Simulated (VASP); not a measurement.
A run of VASP 6.6.1 is set up as follows.

File INCAR:

```
PREC = Accurate ; ENCUT = 600
EDIFF = 1E-6 ; ISMEAR = -1
SIGMA = 0.05 ; LREAL = False
LASPH = True ; NELM = 100
ALGO = Normal ; ISIF = 3
LWAVE = False ; LCHARG = False
GGA = PS ; IBRION = 2
NSW = 100 ; EDIFFG = -0.002
```

File KPOINTS:

```
Automatic mesh
0
Gamma
  16 16 16
```

Contents of POSCAR:

```
CuPt
1.0
    1.3622969706      0.7865225227      4.2444549900
   -1.3622969706      0.7865225227      4.2444549900
    0.0000000000     -1.5730450454      4.2444549900
Cu Pt
1 1
Direct
    0.0000000000      0.0000000000      0.0000000000
    0.5000000000      0.5000000000      0.5000000000
```

Potentials or basis: VASP PAW PBE potentials, release 64 (Cu, Pt).

The run is started by

```bash
$ cat potpaw_PBE.64/Cu/POTCAR potpaw_PBE.64/Pt/POTCAR > POTCAR
$ mpirun -np 1 vasp_std > vasp.out
```

What does it give for the space group after relaxing (to 0.1 Å)?

R-3m (No. 166).

What does it give for the relaxed volume?

13.41 Å³/atom.

Predict the band gap on the k mesh.

zero (an odd number of electrons rules out a gap without spin polarisation).

Predict the relaxed cell.

a = 4.515 Å, b = 4.515 Å, c = 4.515 Å, α = 34.85°, β = 34.85°, γ = 34.85°.

Final structure:
```yaml
crystal:
  lattice:
    - [1.35202, 0.78059, 4.23682]
    - [-1.35202, 0.78059, 4.23682]
    - [0.00000, -1.56118, 4.23682]
  atoms:
    - { symbol: Cu, position: [0.00000, 0.00000, 0.00000] }
    - { symbol: Pt, position: [0.50000, 0.50000, 0.50000] }
```

Caveat: the PAW data sets were made with another functional, which shifts forces and pressure a little; spin-orbit coupling is left out, which moves the levels of the heavy elements.

The PBEsol cell relaxation behind this (2 atoms in its input) needed 11 min of wall time on one MPI rank of Intel Xeon 6975P-C (Granite Rapids). The host was shared with other jobs, which can slow a run.
